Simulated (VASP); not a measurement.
# EuCd (Pm-3m) in VASP: single point with r2SCAN

Aim: the single point of EuCd with r2SCAN.

Everything below comes from runs of VASP 6.6.1. Logs are shortened: lines on timing, memory, paths and dates and some standing lists are left out, and cuts for length are marked.

### Step 1. The cell of the first run

Symmetry: Pm-3m, No. 221, cubic system. The conventional cell has a = 4.139 Å, b = 4.139 Å, c = 4.139 Å, α = 90.00°, β = 90.00°, γ = 90.00°. Eu (site symmetry m-3m) has 8 Cd at 3.58 Å and 6 Eu at 4.14 Å within 4.7 Å. Within 4.7 Å of Cd (site symmetry m-3m) lie 8 Eu at 3.58 Å and 6 Cd at 4.14 Å.

### Step 2. Single point, r2SCAN, collinear spin, ferromagnetic start (volume scaled by 1.18)

POSCAR

```
EuCd
1.0
    4.1390254631      0.0000000000      0.0000000000
    0.0000000000      4.1390254631      0.0000000000
    0.0000000000      0.0000000000      4.1390254631
Eu Cd
1 1
Direct
    0.5000000000      0.5000000000      0.5000000000
    0.0000000000      0.0000000000      0.0000000000
```

INCAR.step1

```
SYSTEM = EuCd
  PREC = Accurate
  ENCUT = 520
  ISMEAR = -1
  SIGMA = 0.03
  LREAL = .False.
  LASPH = .True.
  NELM = 150
  ISPIN = 2
  MAGMOM = 7 0
  LMAXMIX = 6
  NBANDS = 26
  GGA = PE
  ALGO = Normal
  EDIFF = 1E-4
  LWAVE = .True.
  LCHARG = .False.
```

INCAR.step2

```
SYSTEM = EuCd
  PREC = Accurate
  ENCUT = 520
  EDIFF = 1E-6
  ISMEAR = -1
  SIGMA = 0.03
  LREAL = .False.
  LASPH = .True.
  NELM = 150
  ALGO = Normal
  ISIF = 2
  LWAVE = .False.
  LCHARG = .False.
  ISPIN = 2
  MAGMOM = 7 0
  LORBIT = 11
  LMAXMIX = 6
  METAGGA = R2SCAN
  LMIXTAU = .True.
  NBANDS = 26
  ISTART = 1
```

KPOINTS

```
regular mesh
0
Gamma
  7 7 7
  0 0 0
```

Potentials or basis: VASP PAW PBE potentials, release 64 (Eu, Cd).

Started as:

```bash
$ cat potpaw_PBE.64/Eu/POTCAR potpaw_PBE.64/Cd/POTCAR > POTCAR
$ cp INCAR.step1 INCAR
$ mpirun -np 1 vasp_std > vasp.out
$ cp INCAR.step2 INCAR
$ mpirun -np 1 vasp_std > vasp.out
```

OUTCAR:

```text
SYSTEM = EuCd
   PREC = Accurate
   ENCUT = 520
   EDIFF = 1E-6
   ISMEAR = -1
   LREAL = .False.
   LASPH = .True.
   NELM = 150
   ISIF = 2
   ISPIN = 2
   LORBIT = 11
   METAGGA = R2SCAN
   ISTART = 1

 ion  position               nearest neighbor table
   1  0.500  0.500  0.500-   2 3.58   2 3.58   2 3.58   2 3.58   2 3.58   2 3.58   2 3.58   2 3.58

   2  0.000  0.000  0.000-   1 3.58   1 3.58   1 3.58   1 3.58   1 3.58   1 3.58   1 3.58   1 3.58

  LATTYP: Found a simple cubic cell.
 ALAT       =     4.1390254631

  Lattice vectors:

 A1 = (   4.1390254631,   0.0000000000,   0.0000000000)
 A2 = (   0.0000000000,   4.1390254631,   0.0000000000)
 A3 = (   0.0000000000,   0.0000000000,   4.1390254631)

Analysis of symmetry for initial positions (statically):
=====================================================================
 Subroutine PRICEL returns:
 Original cell was already a primitive cell.

 Routine SETGRP: Setting up the symmetry group for a
 simple cubic supercell.

 Subroutine GETGRP returns: Found 48 space group operations
 (whereof 48 operations were pure point group operations)
 out of a pool of 48 trial point group operations.

The static configuration has the point symmetry O_h .

Analysis of symmetry for dynamics (positions and initial velocities):
=====================================================================
 Subroutine PRICEL returns:
 Original cell was already a primitive cell.

 Routine SETGRP: Setting up the symmetry group for a
 simple cubic supercell.

 Subroutine GETGRP returns: Found 48 space group operations
 (whereof 48 operations were pure point group operations)
 out of a pool of 48 trial point group operations.

The dynamic configuration has the point symmetry O_h .

Analysis of structural, dynamic, and magnetic symmetry:
=====================================================================
 Subroutine PRICEL returns:
 Original cell was already a primitive cell.

 Routine SETGRP: Setting up the symmetry group for a
 simple cubic supercell.

 Subroutine GETGRP returns: Found 48 space group operations
 (whereof 48 operations were pure point group operations)
 out of a pool of 48 trial point group operations.

The overall configuration has the point symmetry O_h .

 Subroutine INISYM returns: Found 48 space group operations
 (whereof 48 operations are pure point group operations),
 and found     1 'primitive' translations

----------------------------------------------------------------------------------------

                                     Primitive cell

  volume of cell :      70.9078

  direct lattice vectors                    reciprocal lattice vectors
     4.139025463  0.000000000  0.000000000     0.241602766  0.000000000  0.000000000
     0.000000000  4.139025463  0.000000000     0.000000000  0.241602766  0.000000000
     0.000000000  0.000000000  4.139025463     0.000000000  0.000000000  0.241602766

  length of vectors
     4.139025463  4.139025463  4.139025463     0.241602766  0.241602766  0.241602766

  position of ions in fractional coordinates (direct lattice)
     0.500000000  0.500000000  0.500000000
     0.000000000  0.000000000  0.000000000

  ion indices of the primitive-cell ions
   primitive index   ion index
                 1           1
                 2           2

----------------------------------------------------------------------------------------

 KPOINTS: regular mesh

Automatic generation of k-mesh.
 Grid dimensions read from file:
 generate k-points for:    7    7    7

 Generating k-lattice:

  Cartesian coordinates                     Fractional coordinates (reciprocal lattice)
     0.034514681  0.000000000  0.000000000     0.142857143  0.000000000  0.000000000
     0.000000000  0.034514681  0.000000000     0.000000000  0.142857143  0.000000000
     0.000000000  0.000000000  0.034514681     0.000000000  0.000000000  0.142857143

  Length of vectors
     0.034514681  0.034514681  0.034514681

  Shift w.r.t. Gamma in fractional coordinates (k-lattice)
     0.000000000  0.000000000  0.000000000

 Subroutine IBZKPT returns following result:
 ===========================================

 Found     20 irreducible k-points:

 Following reciprocal coordinates:
            Coordinates               Weight
  0.000000  0.000000  0.000000      1.000000
  0.142857  0.000000  0.000000      6.000000
  0.285714  0.000000  0.000000      6.000000
  0.428571  0.000000  0.000000      6.000000
  0.142857  0.142857  0.000000     12.000000
  0.285714  0.142857  0.000000     24.000000
[... 12 lines left out ...]
  0.428571  0.428571  0.285714     24.000000
  0.428571  0.428571  0.428571      8.000000
   k-points           NKPTS =     20   k-points in BZ     NKDIM =     20   number of bands    NBANDS=     26
   number of dos      NEDOS =    301   number of ions     NIONS =      2
   total plane-waves  NPLWV =  32768
   dimension x,y,z NGX =    32 NGY =   32 NGZ =   32
   dimension x,y,z NGXF=    64 NGYF=   64 NGZF=   64
   ions per type =               1   1
   NGX,Y,Z   is equivalent  to a cutoff of  12.85, 12.85, 12.85 a.u.
   NGXF,Y,Z  is equivalent  to a cutoff of  25.71, 25.71, 25.71 a.u.
 SYSTEM =  EuCd
   PREC   = accura    normal or accurate (medium, high low for compatibility)
   ISTART =      1    job   : 0-new  1-cont  2-samecut
   ICHARG =      0    charge: 1-file 2-atom 10-const
   ISPIN  =      2    spin polarized calculation?
   LNONCOLLINEAR =      F non collinear calculations
   LSORBIT =      F    spin-orbit coupling
   LASPH  =      T    aspherical Exc in radial PAW
   ENCUT  =  520.0 eV  38.22 Ry    6.18 a.u.   7.70  7.70  7.70*2*pi/ulx,y,z
   NELM   =    150;   NELMIN=  2; NELMDL=  0     # of ELM steps
   EDIFF  = 0.1E-05   stopping-criterion for ELM
   LREAL  =      F    real-space projection
   EDIFFG = 0.1E-04   stopping-criterion for IOM
   NSW    =      0    number of steps for IOM
   IBRION =     -1    ionic relax: 0-MD 1-quasi-New 2-CG
   NFREE  =      0    steps in history (QN), initial steepest desc. (CG)
   ISIF   =      2    stress and relaxation
   ISYM   =      2    0-nonsym 1-usesym 2-fastsym
   POTIM  = 0.5000    time-step for ionic-motion
   TEBEG  =    0.0;   TEEND  =   0.0 temperature during run
   PSTRESS=    0.0 pullay stress
   NELECT =      29.0000    total number of electrons
   NUPDOWN=      -1.0000    fix difference up-down
   EMIN   =  10.00;   EMAX   =-10.00  energy-range for DOS
   EFERMI =   0.00;   METHOD = LEGACY
   ISMEAR =    -1;   SIGMA  =   0.03  broadening in eV -4-tet -1-fermi 0-gaus
   EFERMI_NEDOS =   21; number of points for ismear=-14 and -15
   IALGO  =     38    algorithm
   IMIX   =      4    mixing-type and parameters
     AMIX     =   0.40;   BMIX     =  1.00
     AMIX_MAG =   1.60;   BMIX_MAG =  1.00
  volume/ion in A,a.u.               =      35.45       239.25
  Fermi-wavevector in a.u.,A,eV,Ry     =   1.215186  2.296368 20.091408  1.476677
  Thomas-Fermi vector in A             =   2.350581
   LORBIT       =     11    0 simple, 1 ext, 2 COOP (PROOUT), +10 PAW based schemes
   METAGGA = R2SCAN    functional components
   LHFCALC =     F    Hartree Fock is set to
   AEXX    =    0.0000 exact exchange contribution
   IVDW    =     0    specifies the selected vdW correction
   LEPSILON=     F    determine dielectric tensor
   LRPA    =     F    only Hartree local field effects (RPA)
 spin polarized calculation
  energy-cutoff  :      520.00
  volume of cell :       70.91
 maximum number of plane-waves:      1935
 NGX is ok and might be reduce to    32
   NGX = 15   NGY = 15   NGZ = 15

 number of electron      29.0000001 magnetization       7.2778231

 Free energy of the ion-electron system (eV)
  ---------------------------------------------------
  ext. energy  EPLUGINS =         0.00000000
  ---------------------------------------------------
  free energy    TOTEN  =       -60.39561905 eV

  energy without entropy =      -60.38923312  energy(sigma->0) =      -60.39242609

 E-fermi :   1.6392     XC(G=0):  -9.6795

 val. band max:        1.6120084093   @ k =   0.2857   0.2857   0.0000
 cond. band min:       1.6446847479   @ k =   0.4286   0.4286   0.0000
 fundamental gap:      0.0326763385
 Fermi energy:         1.6391872186

 spin component 1

 k-point     1 :       0.0000    0.0000    0.0000
  band No.  band energies     occupation
      1     -41.4111      1.00000
      2     -19.5264      1.00000
      3     -19.5264      1.00000
      4     -19.5264      1.00000
      5      -7.2393      1.00000
      6      -7.2393      1.00000
[... 18 lines left out ...]
     25       5.7260      0.00000
     26       7.9445      0.00000
[... 527 lines left out ...]
      3     -19.6235      1.00000
      4     -19.6235      1.00000
      5      -7.2021      1.00000
      6      -7.1937      1.00000
[... 18 lines left out ...]
     25       7.3716      0.00000
     26       8.7332      0.00000
 Fermi energy:         1.6391872186

 spin component 2

 k-point     1 :       0.0000    0.0000    0.0000
  band No.  band energies     occupation
      1     -37.6987      1.00000
      2     -16.9090      1.00000
      3     -16.9090      1.00000
      4     -16.9090      1.00000
      5      -7.2256      1.00000
      6      -7.2256      1.00000
[... 18 lines left out ...]
     25       8.1674      0.00000
     26       8.8116      0.00000
[... 528 lines left out ...]
      4     -17.0382      1.00000
      5      -7.1829      1.00000
      6      -7.1739      1.00000
[... 18 lines left out ...]
     25       8.8008      0.00000
     26      10.1129      0.00000

------------------------ aborting loop because EDIFF is reached ----------------------------------------

  FORCE on cell =-STRESS in cart. coord.  units (eV):
  Direction    XX          YY          ZZ          XY          YZ          ZX
  --------------------------------------------------------------------------------------
  -------------------------------------------------------------------------------------
  Total       -1.7520996     -1.7520996     -1.7520996      0.0000000      0.0000000      0.0000000
  in kB      -39.5890498    -39.5890498    -39.5890498      0.0000000      0.0000000      0.0000000
  external PRESSURE =     -39.5890498 kB  Pullay stress =       0.0000000 kB

 VOLUME and BASIS-vectors are now :
 -----------------------------------------------------------------------------
  energy-cutoff  :      520.00
  volume of cell :       70.91
      direct lattice vectors                 reciprocal lattice vectors
     4.139025463  0.000000000  0.000000000     0.241602766  0.000000000  0.000000000
     0.000000000  4.139025463  0.000000000     0.000000000  0.241602766  0.000000000
     0.000000000  0.000000000  4.139025463     0.000000000  0.000000000  0.241602766

 POSITION                                       TOTAL-FORCE (eV/Angst)
 -----------------------------------------------------------------------------------
      2.06951      2.06951      2.06951         0.000000      0.000000      0.000000
      0.00000      0.00000      0.00000         0.000000      0.000000      0.000000
 -----------------------------------------------------------------------------------
    total drift:                                0.000000      0.000000     -0.000000

  FREE ENERGIE OF THE ION-ELECTRON SYSTEM (eV)
  ---------------------------------------------------
  free  energy   TOTEN  =       -60.3956190484 eV

  energy  without entropy=      -60.3892331244  energy(sigma->0) =      -60.39242609

 total charge

# of ion       s       p       d       f       tot
--------------------------------------------------
    1        2.059   5.780   0.220   6.714  14.773
    2        0.601   0.238   9.462   0.000  10.302
--------------------------------------------------
tot          2.660   6.018   9.683   6.714  25.075

 magnetization (x)

# of ion       s       p       d       f       tot
--------------------------------------------------
    1       -0.015  -0.184   0.078   6.709   6.589
    2       -0.018   0.029   0.001   0.000   0.012
--------------------------------------------------
tot         -0.032  -0.155   0.079   6.709   6.601
```

Wall time 1.9 min (1 thread of Intel Xeon Platinum 8559C (Emerald Rapids), shared host); peak memory 0.26 GiB.

Results:

```yaml
Free_energy: -60.3956 eV
Pressure: -4.0 GPa
Net_moment: 7.28 μB per cell
Site_moments: Eu +6.59; Cd +0.01 μB
Valence_electrons_inside_the_program's_atomic_spheres: Eu 14.77; Cd 10.30
```

Caveat: the PAW data sets were made with another functional, which shifts forces and pressure a little; spin-orbit coupling is left out, which moves the levels of the heavy elements; without U or exact exchange the f levels are misplaced, which can shift volumes.
